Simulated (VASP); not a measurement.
# Bi2Te3 (R-3m) in VASP: a series of runs

Bi2Te3 is run at these levels: PBE; tasks: single point.

All numbers are computed with VASP 6.6.1; they aren't measurements. Logs are shortened: lines on timing, memory, paths and dates and some standing lists are left out, and cuts for length are marked.

## Step 1: The cell of the first run

Symmetry: R-3m, No. 166, trigonal system. Conventional cell: a = 4.386 Å, b = 4.386 Å, c = 30.802 Å, α = 90.00°, β = 90.00°, γ = 120.00°. Bi (site symmetry 3m) has 6 Te at 3.07 to 3.25 Å within 4.0 Å. Te (site symmetry -3m) has 6 Bi at 3.25 Å and 12 Te at 4.39 to 4.55 Å within 4.6 Å. Within 4.0 Å of Te (site symmetry 3m) lie 3 Bi at 3.07 Å and 3 Te at 3.70 Å.

## Step 2: Single point, PBE (uniaxial z strain +1.0%)

Input file INCAR:

```
PREC     = Accurate       # precision mode
ENCUT    = 520            # plane-wave cutoff, eV
EDIFF    = 1E-6           # SCF threshold, eV
ISMEAR   = 0              # smearing method
SIGMA    = 0.01           # smearing width, eV
LREAL    = False          # projectors in reciprocal space
LASPH    = True           # aspherical terms in the spheres
NELM     = 80             # most SCF steps
ALGO     = Normal         # electronic algorithm
ISIF     = 2              # what is computed and relaxed
LWAVE    = False          # write WAVECAR
LCHARG   = True           # write CHGCAR
GGA      = PE             # functional
LELF     = True           # ELF
LVHAR    = True         
NBANDS   = 32             # bands
```

Input file KPOINTS:

```
regular mesh
0
Gamma
  4 4 4
```

Input file POSCAR:

```
Bi2Te3
1.0
    2.1930000000      1.2661291403     10.2673233334
   -2.1930000000      1.2661291403     10.2673233334
    0.0000000000     -2.5322582807     10.2673233334
Bi Te
2 3
Direct
    0.3996192447      0.3996192447      0.3996192447
    0.6003807553      0.6003807553      0.6003807553
    0.0000000000      0.0000000000      0.0000000000
    0.2105025148      0.2105025148      0.2105025148
    0.7894974852      0.7894974852      0.7894974852
```

Potentials or basis: VASP PAW PBE potentials, release 64 (Bi_d, Te).

Launch:

```sh
$ cat potpaw_PBE.64/Bi_d/POTCAR potpaw_PBE.64/Te/POTCAR > POTCAR
$ mpirun -np 1 vasp_std > vasp.out
```

OUTCAR:

```text
PREC = Accurate
   ENCUT = 520
   EDIFF = 1E-6
   ISMEAR = 0
   LREAL = False
   LASPH = True
   NELM = 80
   ISIF = 2
   GGA = PE

 ion  position               nearest neighbor table
   1  0.400  0.400  0.400-   5 3.07   5 3.07   5 3.07   3 3.25   3 3.25   3 3.25
   2  0.600  0.600  0.600-   4 3.07   4 3.07   4 3.07   3 3.25   3 3.25   3 3.25
   3  0.000  0.000  0.000-   2 3.25   1 3.25   2 3.25   2 3.25   1 3.25   1 3.25
   4  0.211  0.211  0.211-   2 3.07   2 3.07   2 3.07
   5  0.789  0.789  0.789-   1 3.07   1 3.07   1 3.07

  LATTYP: Found a trigonal (rhomboedric) cell.
 ALAT       =    10.5749827628
 COS(alpha) =     0.9139902030

  Lattice vectors:

 A1 = (   2.1930000000,   1.2661291403,  10.2673233334)
 A2 = (  -2.1930000000,   1.2661291403,  10.2673233334)
 A3 = (   0.0000000000,  -2.5322582807,  10.2673233334)

Analysis of symmetry for initial positions (statically):
=====================================================================
 Subroutine PRICEL returns:
 Original cell was already a primitive cell.

 Routine SETGRP: Setting up the symmetry group for a
 trigonal (rhombohedral) supercell.

 Subroutine GETGRP returns: Found 12 space group operations
 (whereof 12 operations were pure point group operations)
 out of a pool of 12 trial point group operations.

The static configuration has the point symmetry D_3d.

Analysis of symmetry for dynamics (positions and initial velocities):
=====================================================================
 Subroutine PRICEL returns:
 Original cell was already a primitive cell.

 Routine SETGRP: Setting up the symmetry group for a
 trigonal (rhombohedral) supercell.

 Subroutine GETGRP returns: Found 12 space group operations
 (whereof 12 operations were pure point group operations)
 out of a pool of 12 trial point group operations.

The dynamic configuration has the point symmetry D_3d.

 Subroutine INISYM returns: Found 12 space group operations
 (whereof 12 operations are pure point group operations),
 and found     1 'primitive' translations

----------------------------------------------------------------------------------------

                                     Primitive cell

  volume of cell :     171.0508

  direct lattice vectors                    reciprocal lattice vectors
     2.193000000  1.266129140 10.267323333     0.227998176  0.131634808  0.032465456
    -2.193000000  1.266129140 10.267323333    -0.227998176  0.131634808  0.032465456
[... 82 lines left out ...]
   NSW    =      0    number of steps for IOM
   IBRION =     -1    ionic relax: 0-MD 1-quasi-New 2-CG
   NFREE  =      0    steps in history (QN), initial steepest desc. (CG)
   ISIF   =      2    stress and relaxation
   ISYM   =      2    0-nonsym 1-usesym 2-fastsym
   POTIM  = 0.5000    time-step for ionic-motion
   TEBEG  =    0.0;   TEEND  =   0.0 temperature during run
   PSTRESS=    0.0 pullay stress
   NELECT =      48.0000    total number of electrons
   NUPDOWN=      -1.0000    fix difference up-down
   EMIN   =  10.00;   EMAX   =-10.00  energy-range for DOS
   EFERMI =   0.00;   METHOD = LEGACY
   ISMEAR =     0;   SIGMA  =   0.01  broadening in eV -4-tet -1-fermi 0-gaus
   EFERMI_NEDOS =   21; number of points for ismear=-14 and -15
   IALGO  =     38    algorithm
   IMIX   =      4    mixing-type and parameters
     AMIX     =   0.40;   BMIX     =  1.00
     AMIX_MAG =   1.60;   BMIX_MAG =  1.00
  volume/ion in A,a.u.               =      34.21       230.86
  Fermi-wavevector in a.u.,A,eV,Ry     =   1.071799  2.025407 15.629748  1.148754
  Thomas-Fermi vector in A             =   2.207551
   LORBIT       =      0    0 simple, 1 ext, 2 COOP (PROOUT), +10 PAW based schemes
   GGA     = PE    functional components
   LHFCALC =     F    Hartree Fock is set to
   AEXX    =    0.0000 exact exchange contribution
   IVDW    =     0    specifies the selected vdW correction
   LEPSILON=     F    determine dielectric tensor
   LRPA    =     F    only Hartree local field effects (RPA)
 non-spin polarized calculation
 Gauss-broadening in eV      SIGMA  =   0.01
  energy-cutoff  :      520.00
  volume of cell :      171.05
 maximum number of plane-waves:      4628
 NGX is ok and might be reduce to    80
   NGX = 39   NGY = 39   NGZ = 39

 number of electron      47.9999999 magnetization

 Free energy of the ion-electron system (eV)
  ---------------------------------------------------
  ext. energy  EPLUGINS =         0.00000000
  ---------------------------------------------------
  free energy    TOTEN  =       -18.35573781 eV

  energy without entropy =      -18.35573781  energy(sigma->0) =      -18.35573781

 E-fermi :   6.1989     XC(G=0):  -9.2787

 val. band max:        6.0760843914   @ k =   0.0000   0.0000   0.0000
 cond. band min:       6.4035328903   @ k =   0.0000   0.0000   0.0000
 fundamental gap:      0.3274484989
 Fermi energy:         6.1989008338

 k-point     1 :       0.0000    0.0000    0.0000
  band No.  band energies     occupation
      1     -17.1201      2.00000
      2     -17.1201      2.00000
      3     -17.1189      2.00000
      4     -17.1189      2.00000
      5     -17.1094      2.00000
      6     -17.1081      2.00000
[... 444 lines left out ...]
     31      10.8064      0.00000
     32      11.6919      0.00000

------------------------ aborting loop because EDIFF is reached ----------------------------------------

  FORCE on cell =-STRESS in cart. coord.  units (eV):
  Direction    XX          YY          ZZ          XY          YZ          ZX
  --------------------------------------------------------------------------------------
  -------------------------------------------------------------------------------------
  Total        1.8451925      1.8451925      1.3813742      0.0000000     -0.0000000     -0.0000000
  in kB       17.2833184     17.2833184     12.9388833      0.0000000     -0.0000000     -0.0000000
  external PRESSURE =      15.8351734 kB  Pullay stress =       0.0000000 kB

 VOLUME and BASIS-vectors are now :
 -----------------------------------------------------------------------------
  energy-cutoff  :      520.00
  volume of cell :      171.05
      direct lattice vectors                 reciprocal lattice vectors
     2.193000000  1.266129140 10.267323333     0.227998176  0.131634808  0.032465456
    -2.193000000  1.266129140 10.267323333    -0.227998176  0.131634808  0.032465456
     0.000000000 -2.532258281 10.267323333     0.000000000 -0.263269617  0.032465456

 POSITION                                       TOTAL-FORCE (eV/Angst)
 -----------------------------------------------------------------------------------
      0.00000     -0.00000     12.30906         0.000000      0.000000     -0.017388
      0.00000     -0.00000     18.49291         0.000000     -0.000000      0.017388
      0.00000      0.00000      0.00000         0.000000      0.000000      0.000000
      0.00000     -0.00000      6.48389         0.000000     -0.000000      0.017793
      0.00000     -0.00000     24.31808         0.000000      0.000000     -0.017793
 -----------------------------------------------------------------------------------
    total drift:                               -0.000000     -0.000000     -0.000000

  FREE ENERGIE OF THE ION-ELECTRON SYSTEM (eV)
  ---------------------------------------------------
  free  energy   TOTEN  =       -18.3557378103 eV

  energy  without entropy=      -18.3557378103  energy(sigma->0) =      -18.35573781
```

stdout:

```text
POSCAR found type information on POSCAR BiTe
 POSCAR found :  2 types and       5 ions
 scaLAPACK will be used
 LDA part: xc-table for (Slater+PW92), standard interpolation
 POSCAR, INCAR and KPOINTS ok, starting setup
 FFT: planning ... GRIDC
 FFT: planning ... GRID_SOFT
 FFT: planning ... GRID
 WAVECAR not read
 entering main loop
```

Run time: 4.1 min. Hardware: 1 thread of Intel Xeon Platinum 8559C (Emerald Rapids), shared host; peak memory 0.89 GiB.

Results:

| Property | Result |
| --- | --- |
| Free energy | -18.3557 eV |
| Pressure | 1.6 GPa |
| Largest force | 0.018 eV/Å |
| Band gap on the k mesh | 0.33 eV |

Forces on the atoms (eV/Å):
```
Bi   0.000  0.000 -0.017
Bi   0.000  0.000  0.017
Te   0.000  0.000  0.000
Te   0.000  0.000  0.018
Te   0.000  0.000 -0.018
```

Caveat: the cell differs from its parent crystal (uniaxial z strain +1.0%); spin-orbit coupling is left out, which moves the levels of the heavy elements.

## Step 3: Single point, PBE (strain +1.5%)

Input file INCAR:

```
ALGO = Normal
EDIFF = 1E-7
ENCUT = 520
GGA = PE
ISIF = 2
ISMEAR = 0
LASPH = True
LCHARG = False
LREAL = False
LWAVE = False
NBANDS = 32
NELM = 100
PREC = Accurate
SIGMA = 0.01
```

Input file KPOINTS:

```
k-points
0
Gamma
  4 4 4
```

Input file POSCAR:

```
Bi2Te3
1.0
    2.2258950000      1.2851210774     10.3181516667
   -2.2258950000      1.2851210774     10.3181516667
    0.0000000000     -2.5702421549     10.3181516667
Bi Te
2 3
Direct
    0.3990294643      0.3990294643      0.3990294643
    0.6009705357      0.6009705357      0.6009705357
    0.0000000000      0.0000000000      0.0000000000
    0.2121682374      0.2121682374      0.2121682374
    0.7878317626      0.7878317626      0.7878317626
```

Potentials or basis: VASP PAW PBE potentials, release 64 (Bi_d, Te).

Launch:

```sh
$ cat potpaw_PBE.64/Bi_d/POTCAR potpaw_PBE.64/Te/POTCAR > POTCAR
$ mpirun -np 1 vasp_std > vasp.out
```

It took 4 min on 1 thread of Intel Xeon Platinum 8559C (Emerald Rapids), shared host; peak memory 0.89 GiB.

It converged, with:

```
Free energy            : -18.3955 eV
Pressure               : 0.4 GPa
Largest force          : 0.026 eV/Å
Band gap on the k mesh : 0.32 eV
```

Forces in eV/Å, atoms in the order of the input:
```
Bi   0.000  0.000 -0.026
Bi   0.000  0.000  0.026
Te   0.000  0.000  0.000
Te   0.000  0.000  0.011
Te   0.000  0.000 -0.011
```

Stress tensor (GPa, compression positive):
```
0.29 0.00 0.00
0.00 0.29 0.00
0.00 0.00 0.50
```

Levels at points of the mesh, in eV from the valence-band top:
```csv
k point,band 22,band 23,band 24,band 25,band 26,band 27
"(0.00, 0.00, 0.00)",-0.77,-0.77,0.00,0.32,0.82,0.82
"(0.50, 0.00, 0.00)",-2.00,-0.81,-0.48,0.72,1.34,2.80
"(0.50, 0.50, 0.00)",-1.67,-1.27,-0.83,1.20,1.50,2.12
"(0.50, 0.50, 0.50)",-0.97,-0.97,-0.32,0.74,1.19,1.19
```

Caveat: the cell differs from its parent crystal (strain +1.5%); spin-orbit coupling is left out, which moves the levels of the heavy elements. A k mesh can miss the band edges.

## Step 4: Single point, PBE (strain +3.0%)

Input file INCAR:

```
SYSTEM = Bi2Te3
PREC = Accurate
ENCUT = 520
EDIFF = 1E-6
ISMEAR = 0
SIGMA = 0.01
LREAL = .FALSE.
LASPH = .TRUE.
NELM = 80
ALGO = Normal
ISIF = 2
LWAVE = .FALSE.
LCHARG = .FALSE.
GGA = PE
NBANDS = 32
```

Input file KPOINTS:

```
Automatic mesh
0
G
  4 4 4
  0 0 0
```

Input file POSCAR:

```
Bi2Te3
1.0
    2.2587900000      1.3041130145     10.4706366667
   -2.2587900000      1.3041130145     10.4706366667
    0.0000000000     -2.6082260291     10.4706366667
Bi Te
2 3
Direct
    0.3978132404      0.3978132404      0.3978132404
    0.6021867596      0.6021867596      0.6021867596
    0.0000000000      0.0000000000      0.0000000000
    0.2149903168      0.2149903168      0.2149903168
    0.7850096832      0.7850096832      0.7850096832
```

Launch:

```sh
$ cat potpaw_PBE.64/Bi_d/POTCAR potpaw_PBE.64/Te/POTCAR > POTCAR
$ mpirun -np 1 vasp_std > vasp.out
```

It took 3.8 min on 1 thread of Intel Xeon Platinum 8559C (Emerald Rapids), shared host; peak memory 0.9 GiB.

The run converged. Its results:

```
Free energy            : -18.3890 eV
Pressure               : -0.7 GPa
Largest force          : 0.026 eV/Å
Band gap on the k mesh : 0.36 eV
```

Forces on the atoms (eV/Å):
```
Bi   0.000  0.000 -0.026
Bi   0.000  0.000  0.026
Te   0.000  0.000  0.000
Te   0.000  0.000  0.009
Te   0.000  0.000 -0.009
```

Stress tensor (GPa, compression positive):
```
-1.03  0.00  0.00
 0.00 -1.03  0.00
 0.00  0.00 -0.19
```

Levels at points of the mesh, in eV from the valence-band top:
```tsv
k point	band 20	band 21	band 22	band 23	band 24	band 25	band 26	band 27	band 28	band 29
(0.00, 0.00, 0.00)	-1.37	-1.37	-0.67	-0.67	0.00	0.36	0.99	0.99	1.93	2.24
(0.50, 0.00, 0.00)	-2.45	-2.41	-1.59	-0.68	-0.43	0.87	1.60	2.87	2.99	3.68
(0.50, 0.50, 0.00)	-2.14	-1.52	-1.47	-1.01	-0.68	1.51	1.56	2.20	2.81	3.13
(0.50, 0.50, 0.50)	-1.24	-1.24	-0.81	-0.81	-0.22	0.67	1.26	1.26	1.77	1.97
```

Caveat: the cell differs from its parent crystal (strain +3.0%); spin-orbit coupling is left out, which moves the levels of the heavy elements. A k mesh can miss the band edges.

## Step 5: The runs side by side

```csv
cell,gap on the mesh (eV),pressure (GPa),largest force (eV/Å)
"a = 10.575 Å, angles 23.9°, 5 atoms, uniaxial z strain +1.0%",0.33,1.6,0.02
"a = 10.633 Å, angles 24.2°, 5 atoms, strain +1.5%",0.32,0.4,0.03
"a = 10.791 Å, angles 24.2°, 5 atoms, strain +3.0%",0.36,-0.7,0.03
```

Alike in all rows: task single point; level PBE; potentials or basis VASP PAW PBE potentials, release 64 (Bi_d, Te); no spin polarisation; k mesh 4 × 4 × 4; cutoff (eV) 520; smearing gaussian 0.01 eV.

Caveats: spin-orbit coupling is left out, which moves the levels of the heavy elements.

Total energies depend on the potentials used, so only differences within one code and one set of settings carry meaning.
